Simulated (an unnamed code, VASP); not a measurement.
# SnSe2 in two plane-wave programs

Aim: how closely do two programs agree when they are given the same cell, functional and k mesh? The cell is taken from a series of runs on this material, whose earlier steps may have relaxed, scaled, displaced or heated it; both programs get it as it stands.

Main program and level: unnamed code; plane waves, with VASP 6.6.1 beside it; PBEsol.

## (1) Set-up

It takes space group P-3m1 (No. 164, trigonal). The conventional cell has a = 3.818 Å, b = 3.818 Å, c = 6.156 Å, α = 90.00°, β = 90.00°, γ = 120.00°. Sn has 6 Se at 2.72 Å nearest. Nearest to Se lie 3 Sn at 2.72 Å. Farther neighbours and most contacts between anions are not listed.

As a file:

```cif
data_structure
_symmetry_space_group_name_H-M 'P 1'
_symmetry_Int_Tables_number 1
_cell_length_a 7.6356
_cell_length_b 7.6356
_cell_length_c 6.1563
_cell_angle_alpha 90.000
_cell_angle_beta 90.000
_cell_angle_gamma 120.000
_cell_volume 310.84
loop_
_atom_site_label
_atom_site_type_symbol
_atom_site_fract_x
_atom_site_fract_y
_atom_site_fract_z
_atom_site_occupancy
Sn1 Sn 0.00000 0.00000 0.00000 1
Sn2 Sn 0.50000 0.00000 0.00000 1
Sn3 Sn 0.00000 0.50000 0.00000 1
Sn4 Sn 0.50000 0.50000 0.00000 1
Se5 Se 0.16667 0.33333 0.25772 1
Se6 Se 0.66667 0.33333 0.25772 1
Se7 Se 0.16667 0.83333 0.25772 1
Se8 Se 0.66667 0.83333 0.25772 1
Se9 Se 0.33333 0.16667 0.74228 1
Se10 Se 0.83333 0.16667 0.74228 1
Se11 Se 0.33333 0.66667 0.74228 1
Se12 Se 0.83333 0.66667 0.74228 1
```

## (2) the unnamed code: single point, PBEsol

The unnamed code runs on its default PAW (the set named soft_2) files.

A single point takes one fixed geometry, so differences don't come from the geometry; what else differs is listed under the comparison.

input.yaml

```yaml
crystal:
  lattice:
    - [7.6356232773, 1.0e-10, 0.0]
    - [-3.8178116387, 6.6126437318, 0.0]
    - [0.0, 0.0, 6.1563051943]
  atoms:
    - { symbol: Sn, position: [0.0, 0.0, 0.0] }
    - { symbol: Sn, position: [0.5, 0.0, 0.0] }
    - { symbol: Sn, position: [0.0, 0.5, 0.0] }
    - { symbol: Sn, position: [0.5, 0.5, 0.0] }
    - { symbol: Se, position: [0.1666666667, 0.3333333333, 0.2577212256] }
    - { symbol: Se, position: [0.6666666667, 0.3333333333, 0.2577212256] }
    - { symbol: Se, position: [0.1666666667, 0.8333333333, 0.2577212256] }
    - { symbol: Se, position: [0.6666666667, 0.8333333333, 0.2577212256] }
    - { symbol: Se, position: [0.3333333333, 0.1666666667, 0.7422787744] }
    - { symbol: Se, position: [0.8333333333, 0.1666666667, 0.7422787744] }
    - { symbol: Se, position: [0.3333333333, 0.6666666667, 0.7422787744] }
    - { symbol: Se, position: [0.8333333333, 0.6666666667, 0.7422787744] }
kpoints:
  mp_grid: { grid: [3, 3, 3] }
hamiltonian:
  xc: pbesol
scf:
  occupations: { method: gaussian, width: 0.01 }
  n_extra_bands: 8
output:
  stress: true
  eigenvalues: true
  eigenstates:
    kpoints:
      - [0.676848914, 0.161552431, 0.99998436]
      - [0.838401346, 0.838447569, 0.99998436]
      - [0.838401346, 0.323151086, 1.564e-05]
      - [0.097087192, 0.902912808, 0.656717505]
      - [1.0, 0.097087192, 0.656717505]
      - [0.097087192, 0.0, 0.343282495]
```

Run with:

```sh
> dft run input.yaml --threads 16 --pin off --max-ram 61440MiB --backend cuda --events-out ev --progress --plain --runs-dir out
```

Numbers of over 12 decimals in the logs are rounded to 6 here.

Output:

```text
scf.n_extra_bands = 8 over 92 filled bands (N_el = 184.0): the run solves 100 bands
Engine: dft, aarch64-unknown-linux-gnu
Pseudopotentials: kind: paw
Pseudopotential: Sn, paw, valence charge 14, recommended cutoff 420 eV (normal), Sn.paw
Pseudopotential: Se, paw, valence charge 16, recommended cutoff 420 eV (normal), Se.paw
Functional definition: PBEsol
  exchange = pbesol_x
  correlation = pbesol_c
device memory: the entry about to start is reckoned to put 13.3 GiB on a device that reports 182.5 GiB free
GPU FFT provider: cuFFT
GPU libraries: cuBLAS 13.8.1, cuFFT 12.4.0, cuSOLVER 12.3.2
GPU matrix products: emulated (plane waves: as basis.precision tells), large ones in fixed point in workspaces of 1.00 GiB
Crystal: 12 atoms, lattice volume = 310.842 Å³
Basis set: ecut = 420 eV, 6111 PW (Γ)
Bands: 100, of which v1, the nominal top of the filled ones, is band 92 counted from 1 (91 counted from 0)
Symmetry: 48 space group operations
Space group: P-3m1 (ITA 164), of the structure as read, at distance tolerance 6.8e-5 Å
k-points: 7 of 27
Non-local potential: Sn, projectors of the file, l = 0: 2, l = 1: 2, l = 2: 2, l = 3: 2
Non-local potential: Se, projectors of the file, l = 0: 2, l = 1: 2, l = 2: 3, l = 3: 1
PAW form: soft (Blöchl's): semilocal exchange-correlation on the pseudo side does not see the compensation charge
PAW frozen core: Sn, regenerated for the run's functional, and the local potential with it (the file was generated under x = pbe(κ = 0.804, μ = 0.219515), c = pbe(β = 0.066725))
PAW frozen core: Se, regenerated for the run's functional, and the local potential with it (the file was generated under x = pbe(κ = 0.804, μ = 0.219515), c = pbe(β = 0.066725))
PAW one-centre angular grid: Sn, 590 points (default); XC on 64 Gauss nodes
PAW one-centre angular grid: Se, 590 points (default); XC on 64 Gauss nodes
Initial density: superposition of atomic densities (neutral atoms: chi_scale 0, normalization atom), corrected by the library's trained network
Initial wavefunctions: pseudopotential atomic-orbital guess
GPU buffer pool allocated for 131220 grid points (all kernels)
GPU transforms: local potential and band sums: pruned to the plane-wave sphere, on 54×54×45
Functional: x = pbesol(κ = 0.804, μ = 0.123457), c = pbesol(β = 0.046)
SCF iter   1: F=—  HF=-67196.803434 eV  |F-HF|=—  |Δ(HF+E_count)|=         —  Δρ=2.00e-3  dr2=1.14e-2  ethr=1.77e-3  ⟨swp⟩=6.0  Hψ=2682  notcnv=0
preconditioner: auto → Resta (q_TF=auto, 2.500 Å⁻¹)  ε∞=3.3  [insulator: Δε(μ)=0.598 eV  Ē_g=14.224 eV  σ=0.010 eV  W_gap=1.00  n_scr=70 (ndim 8)  ℏωp=21.5 eV  f_vac=0.061  D(μ)=0.00/eV (n_scr^D=0)  ε∞_Penn≈3.3]
SCF iter   2: F=—  HF=-67196.793040 eV  |F-HF|=—  |Δ(HF+E_count)|=   1.04e-2  Δρ=9.97e-4  dr2=2.69e-3  ethr=6.20e-6  ⟨swp⟩=3.4  Hψ=1537  notcnv=0  defer=27
SCF iter   3: F=—  HF=-67196.793193 eV  |F-HF|=—  |Δ(HF+E_count)|=   1.53e-4  Δρ=3.19e-4  dr2=2.44e-4  ethr=1.46e-6  ⟨swp⟩=2.0  Hψ=1066  notcnv=0  defer=27
SCF iter   4: F=—  HF=-67196.792977 eV  |F-HF|=—  |Δ(HF+E_count)|=   2.16e-4  Δρ=1.19e-4  dr2=4.36e-5  ethr=1.33e-7  ⟨swp⟩=2.0  Hψ=1019  notcnv=0  defer=27
SCF iter   5: F=—  HF=-67196.793645 eV  |F-HF|=—  |Δ(HF+E_count)|=   6.68e-4  Δρ=2.15e-5  dr2=2.11e-6  ethr=2.37e-8  ⟨swp⟩=2.0  Hψ=848  notcnv=0  defer=27
SCF iter   6: F=—  HF=-67196.793646 eV  |F-HF|=—  |Δ(HF+E_count)|=   1.33e-6  Δρ=7.92e-6  dr2=2.16e-7  ethr=1.14e-9  ⟨swp⟩=2.0  Hψ=897  notcnv=0  defer=27
SCF iter   7: F=-67196.793646 eV  HF=-67196.793646 eV  |F-HF|=1.62e-8  |Δ(HF+E_count)|=   3.71e-7  Δρ=1.51e-6  dr2=9.27e-9  ethr=5.43e-11  ⟨swp⟩=8.4  Hψ=2827  notcnv=0
SCF 1 converged in 7 iterations: F = -67196.793646 eV  dr2 = 9.27e-9
  greatest PAW one-centre occupation: 1.000 electrons in one spin orbital (limit 2), on the Se atom at site 11 (counted from 0), in its partial waves of l = 2
device memory: the entry about to start is reckoned to put 8.0 GiB on a device that reports 182.5 GiB free
NSCF: frozen V_eff on 6 k-points
SCF converged after 7 iterations
Free energy (F): -67196.793646 eV
Harris-Foulkes:  -67196.793646 eV  (|F-HF|=1.62e-8)
Internal energy: -67196.793646 eV  (E = F + TS)
E sigma→0 (E₀):  -67196.793646 eV
Fermi energy:    8.179767 eV
--- Per-component energies (eV) ---
  E_band       = -3466.574729
  E_kinetic    = 1699.792153
  E_local      = -24025.300601  (includes V_loc(G=0)·N_el)
  E_nonlocal   = -4857.748519
  E_hartree    = 12294.626553
  E_xc         = -2338.192802
  E_vxc        = -1166.872744  (∫ρ·V_xc dr)
  E_paw        = -31221.804868  (= ΣΔE_a)
  E_vpaw       = 294.307296  (= ΣTr[D̂ρ^β])
  E_aug_tail   = -0.004886  (compensation charges beyond the density's cutoff)
  E_ewald      = -18757.367639
  E_core_change = 9.206963  (= ΣΔE_core)
  E_smearing   = -0.000000  (= −TS)
  E_closure    = 0.000000  (closes the sum)
  Σ components = -67196.793646   (vs F -67196.793646, Δ=0.00e0)
--- Stress (GPa, compression-positive) ---
        0.079206       0.000000       0.000000
       -0.000000       0.079206      -0.000000
        0.000000      -0.000000       0.045155
  P = ⅓ Tr σ = 0.0679 GPa (0.679 kbar)
--- Band table (eV; the first three rows and the last of 7) ---
  k-point 0: bands = [... 88 lower, 7.6640, 7.6640, 7.6640, 7.8202, 8.8147, 9.0638, 9.0638, 9.0638, ... 4 higher]
  k-point 1: bands = [... 88 lower, 7.3159, 7.3159, 7.7607, 7.7607, 8.4800, 8.4800, 8.4800, 10.0872, ... 4 higher]
  k-point 2: bands = [... 88 lower, 7.2530, 7.7639, 7.8565, 7.8796, 9.3271, 9.3271, 9.3798, 10.0922, ... 4 higher]
  k-point 6: bands = [... 88 lower, 7.2071, 7.5351, 7.5351, 7.5351, 9.8558, 9.9642, 9.9642, 9.9642, ... 4 higher]
```

The job ended after 1.5 s (1 × NVIDIA GB200 with 16 threads of Arm Neoverse V2, shared host; peak memory 1.1 GiB).

The column dr2 measures how far the density is from self-consistency, as an energy; F and HF (Harris–Foulkes) agree once it is small.

The run ends at a pressure of 0.07 GPa.

## (3) VASP: single point, PBEsol

The same cell, functional, mesh and smearing now go to VASP, with its own data sets.

Lines of VASP's logs that name or quote its potential files are left out.

INCAR

```
SYSTEM = SnSe2
PREC = Accurate
ENCUT = 500
EDIFF = 1E-06
NELM = 120
ISMEAR = 0
SIGMA = 0.01
LREAL = .FALSE.
ALGO = Normal
GGA = PS
NBANDS = 64
LORBIT = 11
LWAVE = .FALSE.
LCHARG = .FALSE.
ISIF = 2
LASPH = .TRUE.
GGA_COMPAT = .FALSE.
EFERMI = MIDGAP
KPAR = 2
```

POSCAR

```
SnSe2
1.0
    7.6356232773      0.0000000001      0.0000000000
   -3.8178116387      6.6126437318      0.0000000000
    0.0000000000      0.0000000000      6.1563051943
Sn Se
4 8
Direct
    0.0000000000      0.0000000000      0.0000000000
    0.5000000000      0.0000000000      0.0000000000
    0.0000000000      0.5000000000      0.0000000000
    0.5000000000      0.5000000000      0.0000000000
    0.1666666667      0.3333333333      0.2577212256
    0.6666666667      0.3333333333      0.2577212256
    0.1666666667      0.8333333333      0.2577212256
    0.6666666667      0.8333333333      0.2577212256
    0.3333333333      0.1666666667      0.7422787744
    0.8333333333      0.1666666667      0.7422787744
    0.3333333333      0.6666666667      0.7422787744
    0.8333333333      0.6666666667      0.7422787744
```

KPOINTS

```
Automatic mesh
0
Gamma
3 3 3
0 0 0
```

PAW data sets: Sn_d and Se (PBE family, release 64).

Run with:

```sh
> mpirun -np 2 vasp_std
```

Output:

```text
[banner, memory and clock lines left out]
running    2 mpi-ranks, on    1 nodes
 distrk:  each k-point on    1 cores,    2 groups
 distr:  one band on    1 cores,    1 groups

 POSCAR found type information on POSCAR SnSe
 POSCAR found :  2 types and      12 ions
|                                                                             |
|               ----> ADVICE to this user running VASP <----                  |
|                                                                             |
|     You enforced a specific xc type in the INCAR file but a different       |
|     [... a line on the potential file left out ...]
|     I HOPE YOU KNOW WHAT YOU ARE DOING!                                     |
|                                                                             |

 LDA part: xc-table for (Slater+PW92), standard interpolation
 POSCAR, INCAR and KPOINTS ok, starting setup
 FFT: planning ... GRIDC
 FFT: planning ... GRID_SOFT
 FFT: planning ... GRID
 WAVECAR not read
 entering main loop
       N       E                     dE             d eps       ncg     rms          rms(c)
DAV:   1     0.115305013844E+04    0.11531E+04   -0.44075E+04   944   0.185E+03
DAV:   2     0.168597735747E+03   -0.98445E+03   -0.95601E+03   912   0.547E+02
DAV:   3    -0.366038295659E+02   -0.20520E+03   -0.19833E+03  1032   0.201E+02
DAV:   4    -0.524021643623E+02   -0.15798E+02   -0.15568E+02  1096   0.576E+01
DAV:   5    -0.529044847875E+02   -0.50232E+00   -0.50061E+00  1168   0.108E+01    0.988E+00
DAV:   6    -0.519546054418E+02    0.94988E+00   -0.16932E+00  1232   0.916E+00    0.619E+00
DAV:   7    -0.518520990790E+02    0.10251E+00   -0.70661E-01  1144   0.350E+00    0.164E+00
DAV:   8    -0.518439443682E+02    0.81547E-02   -0.55292E-02  1208   0.151E+00    0.526E-01
DAV:   9    -0.518442264474E+02   -0.28208E-03   -0.56748E-03  1144   0.341E-01    0.125E-01
DAV:  10    -0.518442618701E+02   -0.35423E-04   -0.51393E-04  1144   0.984E-02    0.548E-02
DAV:  11    -0.518443109039E+02   -0.49034E-04   -0.11598E-04  1024   0.418E-02    0.127E-02
DAV:  12    -0.518443150941E+02   -0.41903E-05   -0.77291E-06  1000   0.148E-02    0.113E-02
DAV:  13    -0.518443164366E+02   -0.13425E-05   -0.42498E-06   896   0.911E-03    0.214E-03
DAV:  14    -0.518443164453E+02   -0.87148E-08   -0.38061E-07   608   0.276E-03
   1 F= -.51844316E+02 E0= -.51844316E+02  d E =0.000000E+00
```

From OUTCAR (step 3):

```text
ion  position               nearest neighbor table
   1  0.000  0.000  0.000-   5 2.72  12 2.72   9 2.72   8 2.72  10 2.72   7 2.72
   2  0.500  0.000  0.000-   6 2.72  11 2.72  10 2.72   7 2.72   8 2.72   9 2.72
   3  0.000  0.500  0.000-   7 2.72  10 2.72   6 2.72  11 2.72   5 2.72  12 2.72
   4  0.500  0.500  0.000-   8 2.72   9 2.72   5 2.72  12 2.72  11 2.72   6 2.72
   5  0.167  0.333  0.258-   1 2.72   4 2.72   3 2.72
   6  0.667  0.333  0.258-   2 2.72   3 2.72   4 2.72
   7  0.167  0.833  0.258-   3 2.72   2 2.72   1 2.72
   8  0.667  0.833  0.258-   4 2.72   1 2.72   2 2.72
   9  0.333  0.167  0.742-   4 2.72   1 2.72   2 2.72
  10  0.833  0.167  0.742-   3 2.72   2 2.72   1 2.72
  11  0.333  0.667  0.742-   2 2.72   3 2.72   4 2.72
  12  0.833  0.667  0.742-   1 2.72   4 2.72   3 2.72

  LATTYP: Found a hexagonal cell.
 ALAT       =     7.6356232773
 C/A-ratio  =     0.8062609915

 Subroutine GETGRP returns: Found 12 space group operations
 (whereof 12 operations were pure point group operations)

The static configuration has the point symmetry D_3d.

 Found      7 irreducible k-points:

   k-points           NKPTS =      7   k-points in BZ     NKDIM =      7   number of bands    NBANDS=     64

   dimension x,y,z NGX =    56 NGY =   56 NGZ =   48
   dimension x,y,z NGXF=   112 NGYF=  112 NGZF=   96

   ENCUT  =  500.0 eV  36.75 Ry    6.06 a.u.  13.92 13.92 11.22*2*pi/ulx,y,z

   NELECT =     104.0000    total number of electrons

 k-points in reciprocal lattice and weights: Automatic mesh
   0.00000000  0.00000000  0.00000000       0.037
   0.33333333  0.00000000  0.00000000       0.222
   0.33333333  0.33333333  0.00000000       0.074
   0.00000000  0.00000000  0.33333333       0.074
   0.33333333  0.00000000  0.33333333       0.222
   0.00000000  0.33333333  0.33333333       0.222
   0.33333333  0.33333333  0.33333333       0.148

 average (electrostatic) potential at core
       1-102.5277       2-102.5277       3-102.5277       4-102.5277       5 -53.3606
       6 -53.3606       7 -53.3606       8 -53.3606       9 -53.3606      10 -53.3606
      11 -53.3606      12 -53.3606

 E-fermi :   4.2676

 k-point     1 :       0.0000    0.0000    0.0000
  band No.  band energies     occupation
    ...
     48       3.6971      2.00000
     49       3.7531      2.00000
     50       3.7531      2.00000
     51       3.7531      2.00000
     52       3.9146      2.00000
     53       4.8999      0.00000
     54       5.1496      0.00000
     55       5.1496      0.00000
     56       5.1496      0.00000
     57       6.9920      0.00000
    ...

 k-point     2 :       0.3333    0.0000    0.0000
  band No.  band energies     occupation
    ...
     48       3.0387      2.00000
     49       3.3442      2.00000
     50       3.8530      2.00000
     51       3.9486      2.00000
     52       3.9687      2.00000
     53       5.4158      0.00000
     54       5.4158      0.00000
     55       5.4657      0.00000
     56       6.1804      0.00000
     57       7.6275      0.00000
    ...

 k-point     3 :       0.3333    0.3333    0.0000
  band No.  band energies     occupation
    ...
     48       2.7651      2.00000
     49       2.7651      2.00000
     50       3.8170      2.00000
     51       3.8170      2.00000
     52       3.8170      2.00000
     53       5.0557      0.00000
     54       6.0178      0.00000
     55       6.0178      0.00000
     56       6.0178      0.00000
     57       8.8647      0.00000
    ...

  Total        0.3426983      0.3426983      0.2946907      0.0000000      0.0000000     -0.0000000
  in kB        1.7663744      1.7663744      1.5189281      0.0000000      0.0000000     -0.0000000
  external PRESSURE =       1.6838923 kB  Pullay stress =       0.0000000 kB

  energy-cutoff  :      500.00
  volume of cell :      310.84
      direct lattice vectors                 reciprocal lattice vectors
     7.635623277  0.000000000  0.000000000     0.130965078  0.075612723  0.000000000
    -3.817811639  6.612643732  0.000000000    -0.000000000  0.151225446  0.000000000
     0.000000000  0.000000000  6.156305194     0.000000000  0.000000000  0.162435092

 POSITION                                       TOTAL-FORCE (eV/Angst)
 -----------------------------------------------------------------------------------
      0.00000      0.00000      0.00000        -0.000000      0.000000      0.000000
      3.81781      0.00000      0.00000        -0.000000      0.000000      0.000000
     -1.90891      3.30632      0.00000        -0.000000      0.000000      0.000000
      1.90891      3.30632      0.00000        -0.000000      0.000000      0.000000
      0.00000      2.20421      1.58661        -0.000000      0.000000     -0.025480
      3.81781      2.20421      1.58661        -0.000000      0.000000     -0.025480
     -1.90891      5.51054      1.58661         0.000000      0.000000     -0.025480
      1.90891      5.51054      1.58661         0.000000      0.000000     -0.025480
      1.90891      1.10211      4.56969        -0.000000     -0.000000      0.025480
      5.72672      1.10211      4.56969         0.000000     -0.000000      0.025480
     -0.00000      4.40843      4.56969        -0.000000     -0.000000      0.025480
      3.81781      4.40843      4.56969         0.000000     -0.000000      0.025480
 -----------------------------------------------------------------------------------
    total drift:                               -0.000000      0.000000      0.000000

  FREE ENERGIE OF THE ION-ELECTRON SYSTEM (eV)
  ---------------------------------------------------
  free  energy   TOTEN  =       -51.8443164453 eV

  energy  without entropy=      -51.8443164453  energy(sigma->0) =      -51.84431645

 total charge
# of ion       s       p       d       tot
------------------------------------------
    1        1.059   1.029  10.100  12.187
    2        1.059   1.029  10.100  12.187
    3        1.059   1.029  10.100  12.187
    4        1.059   1.029  10.100  12.187
    5        1.487   2.294   0.028   3.808
    6        1.487   2.294   0.028   3.808
    7        1.487   2.294   0.028   3.808
    8        1.487   2.294   0.028   3.808
    9        1.487   2.294   0.028   3.808
   10        1.487   2.294   0.028   3.808
   11        1.487   2.294   0.028   3.808
   12        1.487   2.294   0.028   3.808
--------------------------------------------------
tot         16.130  22.463  40.621  79.214

[... 3 further parts left out ...]
```

The run ends at a pressure of 0.17 GPa, with forces up to 0.025 eV/Å.

## (4) Differences

Known differences besides the potentials themselves: the data sets hold 184 valence electrons in the unnamed code (on its default PAW (the set named soft_2) files) and 104 in VASP; the cutoff is 420 eV in the unnamed code and 500 eV in VASP; the unnamed code makes its cores anew for this functional, VASP keeps those of its PBE data sets. Total energies have different zeros and are not compared.

Compared:

```csv
quantity,unnamed code,VASP,difference
pressure (GPa),0.07,0.17,-0.10
gap on the k mesh (eV),0.600,0.598,+0.003
```

A gap on the mesh is an upper bound, since the band edges may lie between its points.

## (5) What came out

```yaml
difference_in_gap_on_the_k_mesh_single_point_pbesol: 0.0027 eV
```

**Reading.** The difference in gap on the k mesh is 0.0027 eV (single point, PBEsol), within the 0.08 eV picked in this series as the mark of a large difference. The data sets hold unlike numbers of valence electrons (184 in the unnamed code and 104 in VASP), so part of the differences may come from the potentials. Such differences can come from data sets, numerical settings and the points named under the comparisons, not from the functional's error against experiment.

[Lines on the potential files, build, host, timing and source positions are cut from VASP's logs without a mark.]

[Logs are printed without paths, hosts, clocks, repeated set-up lines and the standing remarks that a program may print on its own settings, such as how far it seeks lower states.]

[Hosts, paths, dates, database ids (printed as entryN), source tags and the programs' standing remarks are cut or masked in the printed files.]

[VASP runs that did not converge can be left out without a line of their own.]
